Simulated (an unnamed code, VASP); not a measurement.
# Cross-check of MgBr2 between VASP and the unnamed code

Aim: how closely do two programs agree when they are given the same cell, functional and k mesh? The structure shown is the end of the unnamed-code relaxation below.

Main program and level: unnamed code; plane waves, with VASP 6.6.1 beside it; PBE.

### Step 1. Set-up

The cell holds 3 atoms: 2 Br and 1 Mg. Cell: a = 3.884 Å, b = 3.884 Å, c = 29.846 Å, α = 90.0°, β = 90.0°, γ = 60.0°. Vacuum lies along c. The height across the vacuum is the one that the program set for its solve, not the one typed.

### Step 2. The unnamed code: relaxation, PBE

The unnamed code runs on its default PAW (the set named soft_2) files.

This run makes the geometry at which the two programs are then compared.

input.yaml

```yaml
crystal:
  lattice:
    - [3.89290179, 0.0, 0.0]
    - [1.94645089, 3.37135184, 0.0]
    - [0.0, 0.0, 19.00877751]
  atoms:
    - { symbol: Br, position: [0.66666667, 0.66666667, 0.42048234] }
    - { symbol: Br, position: [0.33333333, 0.33333333, 0.57951766] }
    - { symbol: Mg, position: [0.0, 0.0, 0.5] }
  periodic: [true, true, false]
kpoints:
  mp_grid: { grid: [7, 7, 1] }
scf:
  occupations: { method: fermi_dirac, width: 0.05 }
hamiltonian:
  xc: pbe
  pseudopotentials: { kind: paw }
output:
  forces: true
  stress: true
relax:
  f_tol: 0.02
  max_steps: 50
  cell: {}
```

Launch:

```bash
> dft run input.yaml --threads 4 --pin off --max-ram 8192MiB --backend cpu --events-out ev --progress --plain --runs-dir out
```

Numbers of over 12 decimals in the logs are rounded to 6 here.

What it wrote:

```text
Warning: crystal.periodic: the lattice vector that does not repeat stood 0.000° off the slab's normal, 19.009 Å along it as the deck builds it. The run solves the slab on a vector along the normal, 29.846 Å long, with every atom where it was (on the deck's vector they left 15.99 Å outside them, and the widest stretch free of ions among them is 1.51 Å). A fractional position that the run reports is one of the run's ce [...]
crystal.periodic: the lattice vector that does not repeat stood 0.000° off the slab's normal, 19.009 Å along it as the deck builds it. The run solves the slab on a vector along the normal, 29.846 Å long, with every atom where it was (on the deck's vector they left 15.99 Å outside them, and the widest stretch free of ions among them is 1.51 Å). A fractional position that the run reports is one of the run's cell, which [...]
Engine: dft, aarch64-unknown-linux-gnu
Pseudopotentials: kind: paw
Pseudopotential: Br, paw, valence charge 7, recommended cutoff 420 eV (normal), Br.paw
Pseudopotential: Mg, paw, valence charge 10, recommended cutoff 420 eV (normal), Mg.paw
Functional definition: PBE
  parameter kappa = 0.804
  parameter beta = 0.066725
  exchange = pbe_x(kappa = kappa, mu = beta*pi^2/3)
  correlation = pbe_c(beta = beta)
Crystal: 3 atoms, lattice volume = 391.711 Å³
Basis set: ecut = 420 eV, 7791 PW (Γ), exchange–correlation on 54×54×400 points (8 copies of the dense FFT grid, shifted against one another)
Bands: 16, of which v1, the nominal top of the filled ones, is band 12 counted from 1 (11 counted from 0)
Symmetry: 12 space group operations
Space group: P-3m1 (ITA 164), of the structure as read, at distance tolerance 7.3e-5 Å
k-points: 8 of 49
Non-local potential: Br, projectors of the file, l = 0: 2, l = 1: 2, l = 2: 2
Non-local potential: Mg, projectors of the file, l = 0: 3, l = 1: 2, l = 2: 1
PAW form: soft (Blöchl's): semilocal exchange-correlation on the pseudo side does not see the compensation charge
PAW one-centre angular grid: Br, 110 points (default); XC on 64 Gauss nodes
PAW one-centre angular grid: Mg, 110 points (default); XC on 64 Gauss nodes
Initial density: superposition of atomic densities (neutral atoms: chi_scale 0, normalization atom), corrected by the library's trained network
Initial wavefunctions: pseudopotential atomic-orbital guess
Functional: x = pbe(κ = 0.804, μ = 0.219515), c = pbe(β = 0.066725)
SCF iter   1: F=—  HF=-7494.684468 eV  |F-HF|=—  |Δ(HF+E_count)|=         —  Δρ=3.11e-4  dr2=5.27e-4  ethr=1.77e-3  ⟨swp⟩=14.9  Hψ=1213  notcnv=0
preconditioner: auto → none  [insulator: Δε(μ)=4.730 eV  Ē_g=11.480 eV  σ=0.050 eV  W_gap=1.00  n_scr=16 (ndim 8)  ℏωp=7.5 eV  f_vac=0.766  D(μ)=0.00/eV (n_scr^D=0)  ε∞_Penn≈1.4]
SCF iter   2: F=—  HF=-7494.685841 eV  |F-HF|=—  |Δ(HF+E_count)|=   1.37e-3  Δρ=2.18e-4  dr2=5.00e-4  ethr=2.19e-6  ⟨swp⟩=4.4  Hψ=439  notcnv=0
[...]
Crystal: 3 atoms, lattice volume = 391.099 Å³
Basis set: ecut = 420 eV, 7767 PW (Γ), exchange–correlation on 54×54×400 points (8 copies of the dense FFT grid, shifted against one another)
Initial density: handed on by an earlier stage of this run
Initial wavefunctions: those handed on with the density
iter 1 solved again at ethr=1.85e-6 eV; its pass at ethr=3.10e-3 eV (dr2=4.44e-4 eV) is discarded
SCF iter   1: F=—  HF=-7494.686224 eV  |F-HF|=—  |Δ(HF+E_count)|=         —  Δρ=2.14e-4  dr2=4.87e-4  ethr=1.85e-6  ⟨swp⟩=3.8  Hψ=1034  notcnv=0
preconditioner: auto → none  [insulator: Δε(μ)=4.776 eV  Ē_g=11.515 eV  σ=0.050 eV  W_gap=1.00  n_scr=16 (ndim 8)  ℏωp=7.5 eV  f_vac=0.768  D(μ)=0.00/eV (n_scr^D=0)  ε∞_Penn≈1.4]
SCF iter   2: F=—  HF=-7494.686114 eV  |F-HF|=—  |Δ(HF+E_count)|=   1.10e-4  Δρ=1.04e-4  dr2=1.10e-4  ethr=1.85e-6  ⟨swp⟩=2.1  Hψ=182  notcnv=0
SCF iter   3: F=—  HF=-7494.686065 eV  |F-HF|=—  |Δ(HF+E_count)|=   4.96e-5  Δρ=5.09e-5  dr2=9.19e-6  ethr=4.57e-7  ⟨swp⟩=2.4  Hψ=187  notcnv=0
SCF iter   4: F=—  HF=-7494.686063 eV  |F-HF|=—  |Δ(HF+E_count)|=   1.25e-6  Δρ=1.02e-5  dr2=2.88e-7  ethr=3.83e-8  ⟨swp⟩=2.5  Hψ=202  notcnv=0
SCF iter   5: F=-7494.686063 eV  HF=-7494.686063 eV  |F-HF|=1.66e-8  |Δ(HF+E_count)|=   9.37e-8  Δρ=2.01e-6  dr2=2.72e-8  ethr=5.30e-10  ⟨swp⟩=7.0  Hψ=604  notcnv=0
SCF 2 converged in 5 iterations: F = -7494.686063 eV  dr2 = 2.72e-8
relax step   2: F+E_penalty+E_count = -7494.68606336 eV  Δ(F+E_penalty+E_count) = -2.269e-4 eV  max|allowed force component| = 3.949e-2 eV/Å  Δτ_max = 0.0139 Å  P = -0.016 N/m  Ω = 391.099 Å³  energy of the carried Pulay correction = +7.539e-6 eV  fix = [c, alpha, beta]  reactions: c -0.000 N/m  (5 SCF iters, dr2 threshold 1.27e-7 eV, accepted)
[...]
relax step   3: F+E_penalty+E_count = -7494.68642423 eV  Δ(F+E_penalty+E_count) = -3.609e-4 eV  max|allowed force component| = 1.986e-3 eV/Å  Δτ_max = 0.0076 Å  P = -0.050 N/m  Ω = 390.542 Å³  energy of the carried Pulay correction = +1.441e-5 eV  fix = [c, alpha, beta]  reactions: c -0.000 N/m  (5 SCF iters, dr2 threshold 9.75e-8 eV, accepted)
[...]
relax step   4: F+E_penalty+E_count = -7494.68647783 eV  Δ(F+E_penalty+E_count) = -5.361e-5 eV  max|allowed force component| = 2.027e-3 eV/Å  Δτ_max = 0.0017 Å  P = -0.026 N/m  Ω = 389.959 Å³  energy of the carried Pulay correction = +2.161e-5 eV  fix = [c, alpha, beta]  reactions: c -0.000 N/m  (5 SCF iters, dr2 threshold 3.74e-9 eV, accepted)
[...]
relax step   5: F+E_penalty+E_count = -7494.68645096 eV  Δ(F+E_penalty+E_count) = +2.687e-5 eV  max|allowed force component| = 2.016e-3 eV/Å  Δτ_max = 0.0000 Å  P = -0.025 N/m  Ω = 389.959 Å³  fix = [c, alpha, beta]  reactions: c -0.000 N/m  stress off target by 2.55e-2 N/m on what of the cell is left free  SCF on the basis re-selected at this cell (its energy is not comparable with the rows above)  (6 SCF iters)
basis re-selected at this cell: Δ(F+E_penalty+E_count) = +2.687e-5 eV, ΔP = +0.000 N/m vs the last step (what re-selecting the basis moved, of the pressure what is left beyond the Pulay correction that the steps carried, after the strain that the cell walked since its last selection, with what the two solves' SCF thresholds leave and, on support functions, any second-order correction that the steps lacked; it is no m [...]
SCF converged after 6 iterations
Free energy (F): -7494.686451 eV
Harris-Foulkes:  -7494.686451 eV  (|F-HF|=1.82e-12)
Internal energy: -7494.686451 eV  (E = F + TS)
E sigma→0 (E₀):  -7494.686451 eV
Fermi energy:    -5.002847 eV
--- Per-component energies (eV) ---
  E_band       = -639.912181
  E_kinetic    = 343.233224
  E_local      = -26068.645693  (includes V_loc(G=0)·N_el)
  E_nonlocal   = 235.965959
  E_hartree    = 12573.532143
  E_xc         = -558.417833
  E_vxc        = -245.074960  (∫ρ·V_xc dr)
  E_paw        = -4786.294026  (= ΣΔE_a)
  E_vpaw       = -52.454982  (= ΣTr[D̂ρ^β])
  E_aug_tail   = -0.000007  (compensation charges beyond the density's cutoff)
  E_ewald      = 10765.939783
  E_smearing   = -0.000000  (= −TS)
  E_closure    = -0.000000  (closes the sum)
  Σ components = -7494.686451   (vs F -7494.686451, Δ=0.00e0)
--- Forces (eV/Å), atoms counted from 1 ---
  atom   1  Br    -0.00000000     0.00000000     0.00201559
  atom   2  Br    -0.00000000    -0.00000000    -0.00201559
  atom   3  Mg    -0.00000000     0.00000000     0.00000000
  max |Σ_I F_I| component: 1.39e-17 eV/Å
--- 2D stress c σ (N/m, compression-positive) ---
       -0.025484      -0.000000       0.000000
        0.000000      -0.025484       0.000000
        0.000000       0.000000      -0.000000
  P = ½ c Tr σ = -0.0255 N/m
--- Relaxed structure (4 steps of the walk, 4 accepted, 1 SCFs on fresh bases) ---
  F+E_penalty+E_count = -7494.68645096 eV   max|allowed force component| = 2.016e-3 eV/Å   (the final SCF, on the basis selected at the relaxed cell)
  cell:  # Å, volume = 389.9590 Å³
    - [3.884187, 2.8802887718385887e-9, 0]
    - [1.942093, 3.363804, 0]
    - [0, 0, 29.846134]
  atoms:
    - { symbol: Br, position: [0.666667, 0.666667, 0.267956] }
    - { symbol: Br, position: [0.333333, 0.333333, 0.368936] }
    - { symbol: Mg, position: [0, 0, 0.318446] }
```

Elapsed: 3.3 s, on 4 threads of Arm Neoverse V2, shared host; peak memory 0.54 GiB.

The column dr2 measures how far the density is from self-consistency, as an energy; F and HF (Harris–Foulkes) agree once it is small.

### Step 3. VASP: single point, PBE

The same cell, functional, mesh and smearing now go to VASP, with its own data sets.

Lines of VASP's logs that name or quote its potential files are left out.

INCAR

```
  PREC = Accurate
  ENCUT = 520
  EDIFF = 1E-7
  ISMEAR = -1
  SIGMA = 0.05
  LREAL = F
  LASPH = T
  NELM = 80
  ALGO = Normal
  ISIF = 2
  LWAVE = F
  LCHARG = F
  LDIPOL = T
  IDIPOL = 3
  DIPOL = 0.5 0.5 0.318
  GGA = PE
  NBANDS = 15
```

POSCAR

```
MgBr2
1.0
    3.8841867098      0.0000000029      0.0000000000
    1.9420933524      3.3638043652      0.0000000000
    0.0000000000      0.0000000000     29.8461340282
Br Mg
2 1
Direct
    0.6666666667      0.6666666667      0.2679559664
    0.3333333333      0.3333333333      0.3689364865
    0.0000000000      0.0000000000      0.3184462264
```

KPOINTS

```
Automatic mesh
0
Gamma
  7 7 1
```

The projector-augmented-wave data sets are Br and Mg (PBE family, release 64).

Launch:

```bash
> mpirun -np 1 vasp_std > vasp.out
```

What it wrote:

```text
[banner, memory and clock lines left out]
POSCAR found type information on POSCAR BrMg
 POSCAR found :  2 types and       3 ions
 LDA part: xc-table for (Slater+PW92), standard interpolation
 POSCAR, INCAR and KPOINTS ok, starting setup
 FFT: planning ... GRIDC
 FFT: planning ... GRID_SOFT
 FFT: planning ... GRID
 WAVECAR not read
 entering main loop
N       E                     dE             d eps       ncg     rms          rms(c)
DAV:   1     0.134225202276E+03    0.13423E+03   -0.44047E+03   240   0.705E+02
DAV:   2     0.137514887116E+02   -0.12047E+03   -0.10904E+03   426   0.123E+02
DAV:   3    -0.887514926743E+01   -0.22627E+02   -0.22490E+02   331   0.690E+01
DAV:   4    -0.954667029455E+01   -0.67152E+00   -0.67101E+00   324   0.146E+01
DAV:   5    -0.955538451735E+01   -0.87142E-02   -0.87136E-02   332   0.161E+00    0.370E+00
DAV:   6    -0.934222390748E+01    0.21316E+00   -0.28099E-01   303   0.256E+00    0.237E+00
DAV:   7    -0.931447858907E+01    0.27745E-01   -0.20145E-01   310   0.220E+00    0.733E-01
DAV:   8    -0.931194632157E+01    0.25323E-02   -0.17385E-02   310   0.692E-01    0.528E-02
DAV:   9    -0.931197988886E+01   -0.33567E-04   -0.68831E-04   317   0.166E-01    0.514E-02
DAV:  10    -0.931200047729E+01   -0.20588E-04   -0.33162E-05   338   0.327E-02    0.340E-02
DAV:  11    -0.931204407109E+01   -0.43594E-04   -0.27261E-05   303   0.348E-02    0.948E-03
DAV:  12    -0.931205358506E+01   -0.95140E-05   -0.32873E-06   317   0.125E-02    0.636E-03
DAV:  13    -0.931206510379E+01   -0.11519E-04   -0.32070E-07   296   0.298E-03    0.159E-03
DAV:  14    -0.931207554019E+01   -0.10436E-04   -0.41246E-07   303   0.365E-03    0.124E-03
DAV:  15    -0.931208978523E+01   -0.14245E-04   -0.50253E-07   282   0.282E-03    0.226E-03
DAV:  16    -0.931209148081E+01   -0.16956E-05   -0.99012E-08   278   0.113E-03    0.950E-04
DAV:  17    -0.931209286742E+01   -0.13866E-05   -0.26042E-08   246   0.881E-04    0.635E-04
DAV:  18    -0.931209340113E+01   -0.53371E-06   -0.23630E-09   253   0.337E-04    0.389E-04
DAV:  19    -0.931209389968E+01   -0.49855E-06   -0.37014E-09   246   0.341E-04    0.132E-04
DAV:  20    -0.931209429876E+01   -0.39908E-06   -0.53927E-09   225   0.267E-04    0.155E-04
DAV:  21    -0.931209442111E+01   -0.12235E-06   -0.47069E-10   246   0.168E-04    0.210E-05
DAV:  22    -0.931209444738E+01   -0.26267E-07    0.18488E-09   260   0.760E-05
   1 F= -.93120944E+01 E0= -.93120944E+01  d E =-.952096E-10
```

Hardware: 1 MPI rank of an x86-64 processor (model not recorded), shared host.

[end of part 1 of 2]

[Lines on the potential files, build, host, timing and source positions are cut from VASP's logs without a mark.]

[Logs are printed without paths, hosts, clocks, repeated set-up lines and the standing remarks that a program may print on its own settings, such as how far it seeks lower states.]

[Hosts, paths, dates, database ids (printed as entryN), source tags and the programs' standing remarks are cut or masked in the printed files.]

[VASP runs that did not converge can be left out without a line of their own.]
